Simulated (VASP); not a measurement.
# LuMnIn: single point with PBE

The system is LuMnIn.

```
Lu In Mn
1.0
     4.73656    0.00000    0.00000
    -2.36828    4.10198    0.00000
     0.00000    0.00000    3.40074
Lu In Mn
1 1 1
Direct
  0.99799 0.00612 0.03074
  0.67177 0.32252 0.49322
  0.32865 0.66347 0.49749
```

The cell comes from a database or a generator and needn't be the stable form of this composition.

The cell isn't the ideal one: atoms moved at random, drawn with an rms of 0.05 Å.

* Program: VASP 6.6.1
* Task: single point
* Functional: PBE
* Potentials or basis: VASP PAW PBE potentials, release 64 (Lu, In_d, Mn_pv)
* Cutoff: 520 eV
* k mesh: 7 × 7 × 8
* Occupations: fermi-dirac, width 0.05 eV
* Spin: collinear spin, ferromagnetic start
* Starting moments: [0.0, 0.0, 4.0] μB
* Further INCAR settings: ALGO = Normal; EDIFF = 1e-07; NBANDS = 36

```
Pressure                                              : 0.5 GPa
Largest force                                         : 0.763 eV/Å
Band gap on the k mesh                                : none (metal or under the smearing width)
Net moment                                            : 3.51 μB per cell
Site moments                                          : Lu -0.14; In -0.03; Mn +3.62 μB
Valence electrons inside the program's atomic spheres : Lu 23.09; In 11.60; Mn 11.46
```

Forces on the atoms (eV/Å):
```
Lu   0.312 -0.303 -0.559
In  -0.584  0.384  0.305
Mn   0.272 -0.081  0.254
```

Stress tensor (GPa, compression positive):
```
 0.81  0.12 -0.21
 0.12  0.36  0.21
-0.21  0.21  0.26
```

Levels at points of the mesh, in eV from the Fermi level:
Spin up:
| k point | band 25 | band 26 | band 27 | band 28 | band 29 | band 30 |
| --- | --- | --- | --- | --- | --- | --- |
| (0.00, 0.00, 0.00) | -2.21 | -0.62 | -0.51 | 0.25 | 2.35 | 3.75 |
| (0.00, 0.00, 0.50) | -2.78 | -1.37 | 1.25 | 1.36 | 2.48 | 2.54 |
Spin down:
```
           k point  band 22  band 23  band 24  band 25  band 26  band 27
(0.00, 0.00, 0.00)    -1.62    -0.98     0.27     0.65     0.69     1.09
(0.00, 0.00, 0.50)    -1.39    -1.21    -0.30    -0.27     1.88     2.19
```

Wall time 6.5 min on 1 thread of Intel(R) Xeon(R) 6975P-C (Granite Rapids) (shared host), peak memory 0.81 GiB.

Caveat: spin-orbit coupling is left out, which moves the levels of the heavy elements.
